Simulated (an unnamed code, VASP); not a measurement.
# Cross-check of SnS2 between VASP and the unnamed code, part 2 of 2

Aim: how closely do two programs agree when they are given the same cell, functional and k mesh? The cell is taken from a series of runs on this material, whose earlier steps may have relaxed, scaled, displaced or heated it; both programs get it as it stands.

VASP 6.6.1 and the unnamed code.

So far: The structure; VASP: zone-centre phonons, LDA.

## Step 2: VASP: zone-centre phonons, LDA (continued)

Level of this step: LDA; plane waves and PAW (Sn_d, S) (VASP).

Numbers of over 12 decimals in the logs are rounded to 6 here.

OUTCAR, selected parts (step 2):

```text
ion  position               nearest neighbor table
   1  0.333  0.667  0.625-   3 2.56   3 2.56   3 2.56   6 2.56   6 2.56   6 2.56
   2  0.667  0.333  0.125-   4 2.56   4 2.56   4 2.56   5 2.56   5 2.56   5 2.56
   3  0.667  0.333  0.753-   1 2.56   1 2.56   1 2.56
   4  0.333  0.667  0.253-   2 2.56   2 2.56   2 2.56
   5  0.000  0.000  0.997-   2 2.56   2 2.56   2 2.56
   6  0.000  0.000  0.497-   1 2.56   1 2.56   1 2.56

  LATTYP: Found a hexagonal cell.
 ALAT       =     3.6304403904
 C/A-ratio  =     3.1489606209

 Subroutine GETGRP returns: Found 12 space group operations
 (whereof  6 operations were pure point group operations)

The static configuration has the point symmetry C_3v.
 The point group associated with its full space group is C_6v.

 Found     24 irreducible k-points:

   k-points           NKPTS =     24   k-points in BZ     NKDIM =     24   number of bands    NBANDS=     32

   dimension x,y,z NGX =    28 NGY =   28 NGZ =   84
   dimension x,y,z NGXF=    56 NGYF=   56 NGZF=  168

   ENCUT  =  500.0 eV  36.75 Ry    6.06 a.u.   6.62  6.62 20.84*2*pi/ulx,y,z

   NELECT =      52.0000    total number of electrons

 k-points in reciprocal lattice and weights: Automatic mesh
   0.00000000  0.00000000  0.00000000       0.006
   0.11111111 -0.00000000  0.00000000       0.037
   0.22222222  0.00000000  0.00000000       0.037
   0.33333333 -0.00000000  0.00000000       0.037
   0.44444444  0.00000000  0.00000000       0.037
   0.11111111  0.11111111  0.00000000       0.037
   0.22222222  0.11111111  0.00000000       0.074
   0.33333333  0.11111111  0.00000000       0.074
   0.44444444  0.11111111  0.00000000       0.037
[...]
0.33333333  0.22222222  0.50000000       0.074
   0.33333333  0.33333333  0.50000000       0.012

 average (electrostatic) potential at core
       1-101.1609       2-101.1609       3 -85.9339       4 -85.9339       5 -85.9387
       6 -85.9387

  Total       -0.0207795     -0.0207795     -0.0190548      0.0000000      0.0000000     -0.0000000
  in kB       -0.2551349     -0.2551349     -0.2339587      0.0000000      0.0000000     -0.0000000
  external PRESSURE =      -0.2480762 kB  Pullay stress =       0.0000000 kB

  energy-cutoff  :      500.00
  volume of cell :      130.49
      direct lattice vectors                 reciprocal lattice vectors
     3.630440390  0.000000000  0.000000000     0.275448676  0.159030367  0.000000000
    -1.815220195  3.144053605  0.000000000     0.000000000  0.318060735  0.000000000
     0.000000000  0.000000000 11.432113826     0.000000000  0.000000000  0.087472887

 POSITION                                       TOTAL-FORCE (eV/Angst)
[...]
1.81522      1.04802      1.43023         0.000000      0.000000     -0.000195
      1.81522      1.04802      8.61191        -0.000000      0.000000      0.002701
     -0.00000      2.09604      2.89586         0.000000     -0.000000      0.002701
      0.00000      0.00000     11.39309        -0.000000      0.000000     -0.002506
      0.00000      0.00000      5.67703        -0.000000      0.000000     -0.002506
 -----------------------------------------------------------------------------------
    total drift:                               -0.000000     -0.000000      0.000122

 Eigenvectors and eigenvalues of the dynamical matrix
 ----------------------------------------------------

   1 f  =   10.573283 THz    66.433899 2PiTHz  352.686773 cm-1    43.727567 meV
             X         Y         Z           dx          dy          dz
     -0.000000  2.096036  7.146291    -0.000000    0.000000   -0.414123
      1.815220  1.048018  1.430234     0.000000    0.000000    0.414123
      1.815220  1.048018  8.611912    -0.000000    0.000000    0.410116
     -0.000000  2.096036  2.895856    -0.000000    0.000000   -0.410116
      0.000000  0.000000 11.393090    -0.000000   -0.000000   -0.400384
      0.000000  0.000000  5.677033     0.000000   -0.000000    0.400384

   2 f  =   10.144719 THz    63.741150 2PiTHz  338.391407 cm-1    41.955168 meV
             X         Y         Z           dx          dy          dz
     -0.000000  2.096036  7.146291     0.000000    0.000000    0.417890
      1.815220  1.048018  1.430234     0.000000    0.000000    0.417890
      1.815220  1.048018  8.611912     0.000000    0.000000   -0.430288
     -0.000000  2.096036  2.895856     0.000000    0.000000   -0.430288
      0.000000  0.000000 11.393090    -0.000000   -0.000000   -0.374460
      0.000000  0.000000  5.677033    -0.000000   -0.000000   -0.374460

   3 f  =    9.225299 THz    57.964260 2PiTHz  307.722836 cm-1    38.152752 meV
             X         Y         Z           dx          dy          dz
     -0.000000  2.096036  7.146291     0.000000    0.000000   -0.004782
      1.815220  1.048018  1.430234     0.000000    0.000000    0.004782
      1.815220  1.048018  8.611912     0.000000    0.000000   -0.496416
     -0.000000  2.096036  2.895856     0.000000    0.000000    0.496416
      0.000000  0.000000 11.393090    -0.000000   -0.000000   -0.503536
      0.000000  0.000000  5.677033    -0.000000   -0.000000    0.503536

   4 f  =    9.173927 THz    57.641482 2PiTHz  306.009261 cm-1    37.940296 meV
             X         Y         Z           dx          dy          dz
     -0.000000  2.096036  7.146291     0.000000   -0.000000   -0.023379
      1.815220  1.048018  1.430234    -0.000000   -0.000000   -0.023379
      1.815220  1.048018  8.611912     0.000000    0.000000   -0.476728
     -0.000000  2.096036  2.895856     0.000000    0.000000   -0.476728
      0.000000  0.000000 11.393090     0.000000   -0.000000    0.521713
      0.000000  0.000000  5.677033    -0.000000    0.000000    0.521713

   5 f  =    6.480330 THz    40.717115 2PiTHz  216.160543 cm-1    26.800480 meV
             X         Y         Z           dx          dy          dz
     -0.000000  2.096036  7.146291     0.381449   -0.000001   -0.000000
      1.815220  1.048018  1.430234    -0.381449    0.000001   -0.000000
      1.815220  1.048018  8.611912    -0.520043    0.000001   -0.000000
     -0.000000  2.096036  2.895856     0.520043   -0.000001   -0.000000
      0.000000  0.000000 11.393090     0.289917   -0.000001   -0.000000
      0.000000  0.000000  5.677033    -0.289917    0.000001   -0.000000

   6 f  =    6.480330 THz    40.717115 2PiTHz  216.160543 cm-1    26.800480 meV
             X         Y         Z           dx          dy          dz
     -0.000000  2.096036  7.146291     0.000001    0.381449    0.000000
      1.815220  1.048018  1.430234    -0.000001   -0.381449   -0.000000
      1.815220  1.048018  8.611912    -0.000001   -0.520043   -0.000000
     -0.000000  2.096036  2.895856     0.000001    0.520043   -0.000000
      0.000000  0.000000 11.393090     0.000001    0.289917   -0.000000
      0.000000  0.000000  5.677033    -0.000001   -0.289917   -0.000000

   7 f  =    6.229779 THz    39.142856 2PiTHz  207.803058 cm-1    25.764284 meV
             X         Y         Z           dx          dy          dz
     -0.000000  2.096036  7.146291    -0.346762   -0.000003   -0.000000
      1.815220  1.048018  1.430234    -0.346762   -0.000003   -0.000000
      1.815220  1.048018  8.611912     0.613818    0.000006   -0.000000
     -0.000000  2.096036  2.895856     0.613818    0.000006    0.000000
      0.000000  0.000000 11.393090     0.054620    0.000001   -0.000000
      0.000000  0.000000  5.677033     0.054620    0.000001    0.000000

   8 f  =    6.229779 THz    39.142856 2PiTHz  207.803058 cm-1    25.764284 meV
             X         Y         Z           dx          dy          dz
     -0.000000  2.096036  7.146291    -0.000003    0.346762    0.000000
      1.815220  1.048018  1.430234    -0.000003    0.346762    0.000000
      1.815220  1.048018  8.611912     0.000006   -0.613818    0.000000
     -0.000000  2.096036  2.895856     0.000006   -0.613818   -0.000000
      0.000000  0.000000 11.393090     0.000001   -0.054620   -0.000000
      0.000000  0.000000  5.677033     0.000001   -0.054620   -0.000000

   9 f  =    6.104879 THz    38.358087 2PiTHz  203.636850 cm-1    25.247740 meV
             X         Y         Z           dx          dy          dz
     -0.000000  2.096036  7.146291    -0.234280    0.000002    0.000000
      1.815220  1.048018  1.430234    -0.234280    0.000002   -0.000000
      1.815220  1.048018  8.611912    -0.189279    0.000002   -0.000000
     -0.000000  2.096036  2.895856    -0.189279    0.000002    0.000000
      0.000000  0.000000 11.393090     0.639755   -0.000006   -0.000000
      0.000000  0.000000  5.677033     0.639755   -0.000006    0.000000

  10 f  =    6.104879 THz    38.358087 2PiTHz  203.636850 cm-1    25.247740 meV
             X         Y         Z           dx          dy          dz
     -0.000000  2.096036  7.146291    -0.000002   -0.234280    0.000000
      1.815220  1.048018  1.430234    -0.000002   -0.234280   -0.000000
      1.815220  1.048018  8.611912    -0.000002   -0.189279    0.000000
     -0.000000  2.096036  2.895856    -0.000002   -0.189279   -0.000000
      0.000000  0.000000 11.393090     0.000006    0.639755   -0.000000
      0.000000  0.000000  5.677033     0.000006    0.639755    0.000000

  11 f  =    5.810036 THz    36.505531 2PiTHz  193.801931 cm-1    24.028366 meV
             X         Y         Z           dx          dy          dz
     -0.000000  2.096036  7.146291    -0.104148    0.000001    0.000000
      1.815220  1.048018  1.430234     0.104148   -0.000001    0.000000
      1.815220  1.048018  8.611912    -0.397284    0.000002    0.000000
     -0.000000  2.096036  2.895856     0.397284   -0.000002    0.000000
      0.000000  0.000000 11.393090    -0.575603    0.000003   -0.000000
      0.000000  0.000000  5.677033     0.575603   -0.000003    0.000000

  12 f  =    5.810036 THz    36.505531 2PiTHz  193.801931 cm-1    24.028366 meV
             X         Y         Z           dx          dy          dz
     -0.000000  2.096036  7.146291    -0.000001   -0.104148    0.000000
      1.815220  1.048018  1.430234     0.000001    0.104148    0.000000
      1.815220  1.048018  8.611912    -0.000002   -0.397284    0.000000
     -0.000000  2.096036  2.895856     0.000002    0.397284    0.000000
      0.000000  0.000000 11.393090    -0.000003   -0.575603    0.000000
      0.000000  0.000000  5.677033     0.000003    0.575603    0.000000

  13 f  =    1.411029 THz     8.865756 2PiTHz   47.066855 cm-1     5.835544 meV
             X         Y         Z           dx          dy          dz
     -0.000000  2.096036  7.146291     0.000000   -0.000000    0.573131
      1.815220  1.048018  1.430234    -0.000000    0.000000   -0.573131
      1.815220  1.048018  8.611912     0.000000   -0.000000    0.292192
     -0.000000  2.096036  2.895856    -0.000000    0.000000   -0.292192
      0.000000  0.000000 11.393090    -0.000000    0.000000   -0.293504
      0.000000  0.000000  5.677033     0.000000   -0.000000    0.293504
    [... 43 further lines ...]
      0.000000  0.000000 11.393090    -0.080903   -0.284930   -0.000000
      0.000000  0.000000  5.677033    -0.080903   -0.284930   -0.000000

 ELASTIC MODULI CONTR FROM IONIC RELAXATION (kBar)
 Direction    XX          YY          ZZ          XY          YZ          ZX
 --------------------------------------------------------------------------------
 XX        -206.5433   -187.4588   -442.3841      0.0000     -0.0000      0.0000
 YY        -187.4588   -206.5433   -442.3841      0.0000     -0.0000      0.0000
 ZZ        -442.3841   -442.3841   -994.5680      0.0000     -0.0000      0.0000
 XY           0.0000      0.0000      0.0000     -9.5422      0.0000     -0.0000
 YZ          -0.0000     -0.0000     -0.0000      0.0000   -279.1354     -0.0000
 ZX           0.0000      0.0000      0.0000     -0.0000     -0.0000   -426.6199
 --------------------------------------------------------------------------------
```

## Step 3: unnamed code: zone-centre phonons, LDA

The unnamed code runs on its PAW soft_1 files.

The same cell, functional (in two slightly different forms) and mesh now go to the unnamed code, which takes its cutoff from its data sets.

input.yaml reads:

```yaml
crystal:
  lattice:
    - [3.6304403904, 0.0, 0.0]
    - [-1.8152201952, 3.144053605, 0.0]
    - [0.0, 0.0, 11.432113826]
  atoms:
    - { symbol: Sn, position: [0.3333333333, 0.6666666667, 0.6251067084] }
    - { symbol: Sn, position: [0.6666666667, 0.3333333333, 0.1251067084] }
    - { symbol: S, position: [0.6666666667, 0.3333333333, 0.7533088437] }
    - { symbol: S, position: [0.3333333333, 0.6666666667, 0.2533088437] }
    - { symbol: S, position: [0.0, 0.0, -0.0034135521] }
    - { symbol: S, position: [0.0, 0.0, 0.4965864479] }
kpoints:
  mp_grid: { grid: [9, 9, 2] }
hamiltonian:
  xc: lda
  pseudopotentials: { kind: paw, paw: { folder: soft_1 }, xc_functional: pbe }
scf:
  occupations: { method: fixed }
output:
  eigenvalues: true
phonons:
  method: dfpt
```

Command:

```
$ dft run input.yaml --threads 4 --pin off --max-ram 15360MiB --backend cpu --events-out ev --progress --plain --runs-dir out
```

Output:

```text
Engine: dft, aarch64-unknown-linux-gnu
Pseudopotentials: kind: paw
Pseudopotential: Sn, paw, valence charge 14, recommended cutoff 420 eV (normal), soft_1/Sn.paw
Pseudopotential: S, paw, valence charge 6, recommended cutoff 420 eV (normal), soft_1/S.paw
Functional definition: SPW92
  exchange = slater_x
  correlation = pw_c
Crystal: 6 atoms, lattice volume = 130.490 Å³
Basis set: ecut = 420 eV, 2499 PW (Γ), exchange–correlation on 50×50×160 points (8 copies of the dense FFT grid, shifted against one another)
Bands: 32, of which v1, the nominal top of the filled ones, is band 26 counted from 1 (25 counted from 0)
Symmetry: 12 space group operations
k-points: 50 of 162 (irreducible under 2 space group operations, time reversal used)
Non-local potential: Sn, projectors of the file, l = 0: 2, l = 1: 2, l = 2: 2, l = 3: 1
Non-local potential: S, projectors of the file, l = 0: 2, l = 1: 2, l = 2: 1
PAW form: soft (Blöchl's): semilocal exchange-correlation on the pseudo side does not see the compensation charge
PAW frozen core: Sn, regenerated for the run's functional, and the local potential with it (the file was generated under x = pbe(κ = 0.804, μ = 0.219515), c = pbe(β = 0.066725))
PAW frozen core: S, regenerated for the run's functional, and the local potential with it (the file was generated under x = pbe(κ = 0.804, μ = 0.219515), c = pbe(β = 0.066725))
PAW one-centre angular grid: Sn, 590 points (default); XC on 64 Gauss nodes
PAW one-centre angular grid: S, 110 points (default); XC on 64 Gauss nodes
Initial density: superposition of atomic densities (chi_scale 0.1, normalization cell, long waves kept (reshape's long-wave potential 0.07 eV rms))
Initial wavefunctions: pseudopotential atomic-orbital guess
Functional: x = slater, c = lda
SCF iter   1: F=—  HF=-15240.250308 eV  |F-HF|=—  |Δ(HF+E_count)|=         —  Δρ=3.06e-2  dr2=1.68e0  ethr=3.10e-3  ⟨swp⟩=5.1  Hψ=6644  notcnv=0  defer=200
preconditioner: auto → Resta (q_TF=auto, 2.340 Å⁻¹)  ε∞=3.2  [insulator: Δε(μ)=1.057 eV  Ē_g=15.643 eV  n_scr=38 (ndim 8)  ℏωp=23.4 eV  f_vac=0.004  ε∞_Penn≈3.2]
SCF iter   2: F=—  HF=-15239.798903 eV  |F-HF|=—  |Δ(HF+E_count)|=   4.51e-1  Δρ=1.56e-2  dr2=3.46e-1  ethr=3.10e-3  ⟨swp⟩=2.1  Hψ=2159  notcnv=0  defer=199
SCF iter   3: F=—  HF=-15239.721171 eV  |F-HF|=—  |Δ(HF+E_count)|=   7.77e-2  Δρ=3.23e-3  dr2=1.35e-2  ethr=6.65e-4  ⟨swp⟩=2.8  Hψ=2281  notcnv=0  defer=200
SCF iter   4: F=—  HF=-15239.720309 eV  |F-HF|=—  |Δ(HF+E_count)|=   8.62e-4  Δρ=1.29e-3  dr2=4.28e-3  ethr=2.59e-5  ⟨swp⟩=4.0  Hψ=3784  notcnv=0  defer=200
SCF iter   5: F=—  HF=-15239.718856 eV  |F-HF|=—  |Δ(HF+E_count)|=   1.45e-3  Δρ=4.33e-4  dr2=5.80e-4  ethr=8.22e-6  ⟨swp⟩=3.1  Hψ=2911  notcnv=0  defer=200
SCF iter   6: F=—  HF=-15239.718724 eV  |F-HF|=—  |Δ(HF+E_count)|=   1.32e-4  Δρ=1.66e-4  dr2=8.34e-5  ethr=1.11e-6  ⟨swp⟩=2.7  Hψ=2726  notcnv=0  defer=200
SCF iter   7: F=—  HF=-15239.718707 eV  |F-HF|=—  |Δ(HF+E_count)|=   1.66e-5  Δρ=4.77e-5  dr2=4.56e-6  ethr=1.60e-7  ⟨swp⟩=2.0  Hψ=2065  notcnv=0  defer=182
SCF iter   8: F=—  HF=-15239.718708 eV  |F-HF|=—  |Δ(HF+E_count)|=   1.17e-6  Δρ=8.34e-6  dr2=1.67e-7  ethr=8.77e-9  ⟨swp⟩=2.5  Hψ=2563  notcnv=0  defer=124
SCF iter   9: F=—  HF=-15239.718708 eV  |F-HF|=—  |Δ(HF+E_count)|=   1.78e-9  Δρ=3.39e-6  dr2=3.55e-8  ethr=3.21e-10  ⟨swp⟩=2.0  Hψ=2142  notcnv=0  defer=124
SCF iter  10: F=—  HF=-15239.718708 eV  |F-HF|=—  |Δ(HF+E_count)|=   3.71e-9  Δρ=7.06e-7  dr2=1.05e-9  ethr=6.83e-11  ⟨swp⟩=2.0  Hψ=2081  notcnv=0  defer=124
SCF iter  11: F=-15239.718708 eV  HF=-15239.718708 eV  |F-HF|=1.82e-11  |Δ(HF+E_count)|=  1.26e-10  Δρ=1.62e-7  dr2=5.14e-11  ethr=1.00e-12  ⟨swp⟩=17.7  Hψ=12509  notcnv=0
SCF 1 converged in 11 iterations: F = -15239.718708 eV  dr2 = 5.14e-11
  greatest PAW one-centre occupation: 0.995 electrons in one spin orbital (limit 2), on the Sn atom at site 1 (counted from 0), in its partial waves of l = 2
DFPT response loops at Γ: preconditioner auto → Resta (q_TF=auto, 2.340 Å⁻¹)  ε∞=8.1 (no band partly filled); β = 1.00, the filter's whole step (`scf.mixing.beta` (0.50) is not read by the response loops at its default; to damp them type it under 1.00, their step now; it binds the ground state too); Broyden in place of MSR1
SCF converged after 11 iterations
Free energy (F): -15239.718708 eV
Harris-Foulkes:  -15239.718708 eV  (|F-HF|=1.82e-11)
Internal energy: -15239.718708 eV  (E = F + TS)
E sigma→0 (E₀):  -15239.718708 eV
Fermi energy:    7.019700 eV
--- Per-component energies (eV) ---
  E_band       = -221.252915
  E_kinetic    = 764.202592
  E_local      = -3350.255328  (includes V_loc(G=0)·N_el)
  E_nonlocal   = 442.739786
  E_hartree    = 1556.911483
  E_xc         = -601.908884
  E_vxc        = -493.301938  (∫ρ·V_xc dr)
  E_paw        = -10762.929987  (= ΣΔE_a)
  E_vpaw       = -698.461485  (= ΣTr[D̂ρ^β])
  E_aug_tail   = 0.000559  (compensation charges beyond the density's cutoff)
  E_ewald      = -3289.941501
  E_core_change = 1.462573  (= ΣΔE_core)
  E_smearing   = -0.000000  (= −TS)
  E_closure    = 0.000000  (closes the sum)
  Σ components = -15239.718708   (vs F -15239.718708, Δ=0.00e0)
--- Band table (eV; the first three rows and the last of 50) ---
  k-point 0: bands = [... 22 lower, 6.4744, 6.6718, 6.6718, 7.0181, 8.6259, 9.9957, 10.2764, 10.4804, ... 2 higher]
  k-point 1: bands = [... 22 lower, 6.5912, 6.5912, 6.5912, 6.5912, 9.4798, 9.4798, 10.3695, 10.3695, ... 2 higher]
  k-point 2: bands = [... 22 lower, 6.1052, 6.5288, 6.7846, 7.0197, 9.3690, 9.8885, 10.9649, 11.0740, ... 2 higher]
  k-point 49: bands = [... 22 lower, 5.3193, 5.3193, 6.6304, 6.6304, 9.4115, 9.4115, 12.1309, 12.1309, ... 2 higher]
--- Phonons (Γ-DFPT): 6 representative perturbations + reference, on 50 of 162 k-points (Σ response iterations 18) ---
  k mesh reduced under 2 symmetry operations, with k and −k counted as one. Each operation leaves every solved perturbation unchanged. A smaller set is not used because it would not reduce the number of displacements times k-points to solve
  ASR residual: 5.102e-5 → 0.000e0 eV/Å²; symmetrization residual: 3.796e-6 eV/Å²
  ASR residual per site (eV/Å²): 2.12e-5 2.12e-5 5.10e-5 5.10e-5 4.08e-5 4.08e-5
  Γ frequencies (cm⁻¹): 0.00 0.00 0.00 30.53 30.53 46.68 193.99 193.99 202.96 202.96 207.56 207.56 216.25 216.25 304.96 305.77 337.29 350.18
  non-analytic LO–TO correction: not included (Born effective charges unavailable; polar crystals: no LO–TO splitting at Γ)
```

Wall time 43 s (4 threads of Arm Neoverse V1, shared host); peak memory 0.9 GiB.

## Step 4: Side by side

Known differences besides the potentials themselves: the two LDA forms differ slightly; fixed occupations in the unnamed code, narrow Gaussian smearing in VASP; the cutoff is 420 eV in the unnamed code and 500 eV in VASP; VASP's log shows a relativistic correction to its local exchange, the unnamed code's none. Total energies have different zeros and are not compared.

The two programs side by side:

```csv
quantity,unnamed code,VASP,difference
optical mode 1 to 2 (cm⁻¹),30.5,30.2,+0.3
optical mode 3 (cm⁻¹),46.7,47.1,-0.4
optical mode 4 to 5 (cm⁻¹),194.0,193.8,+0.10 %
optical mode 6 to 7 (cm⁻¹),203.0,203.6,-0.33 %
optical mode 8 to 9 (cm⁻¹),207.6,207.8,-0.12 %
optical mode 10 to 11 (cm⁻¹),216.2,216.2,+0.04 %
optical mode 12 (cm⁻¹),305.0,306.0,-0.34 %
optical mode 13 (cm⁻¹),305.8,307.7,-0.63 %
optical mode 14 (cm⁻¹),337.3,338.4,-0.33 %
optical mode 15 (cm⁻¹),350.2,352.7,-0.71 %
```

Modes are paired by rising frequency, not by their patterns, so a pair may set unlike modes beside each other; they are those without the splitting of longitudinal modes.

## Step 5: What came out

| Quantity | Value |
| --- | --- |
| r.m.s. difference of the optical zone-centre modes, each program's sorted by frequency (zone-centre phonons, LDA) | 0.96 cm⁻¹ |
| difference in optical mode 15 (zone-centre phonons, LDA) | -0.7 % |

In words: The r.m.s. difference of the optical zone-centre modes, each program's sorted by frequency is 0.96 cm⁻¹ (zone-centre phonons, LDA). Among the rows given in per cent, the largest difference of the zone-centre phonons, LDA pair is in optical mode 15, -0.7 %. 1 further pair of this series is not shown here. Such differences can come from data sets, numerical settings and the points named under the comparisons, not from the functional's error against experiment.

[Lines on the potential files, build, host, timing and source positions are cut from VASP's logs without a mark.]

[Logs are printed without paths, hosts, clocks, repeated set-up lines and the standing remarks that a program may print on its own settings, such as how far it seeks lower states.]

[Hosts, paths, dates, database ids (printed as entryN), source tags and the programs' standing remarks are cut or masked in the printed files.]

[VASP runs that did not converge can be left out without a line of their own.]
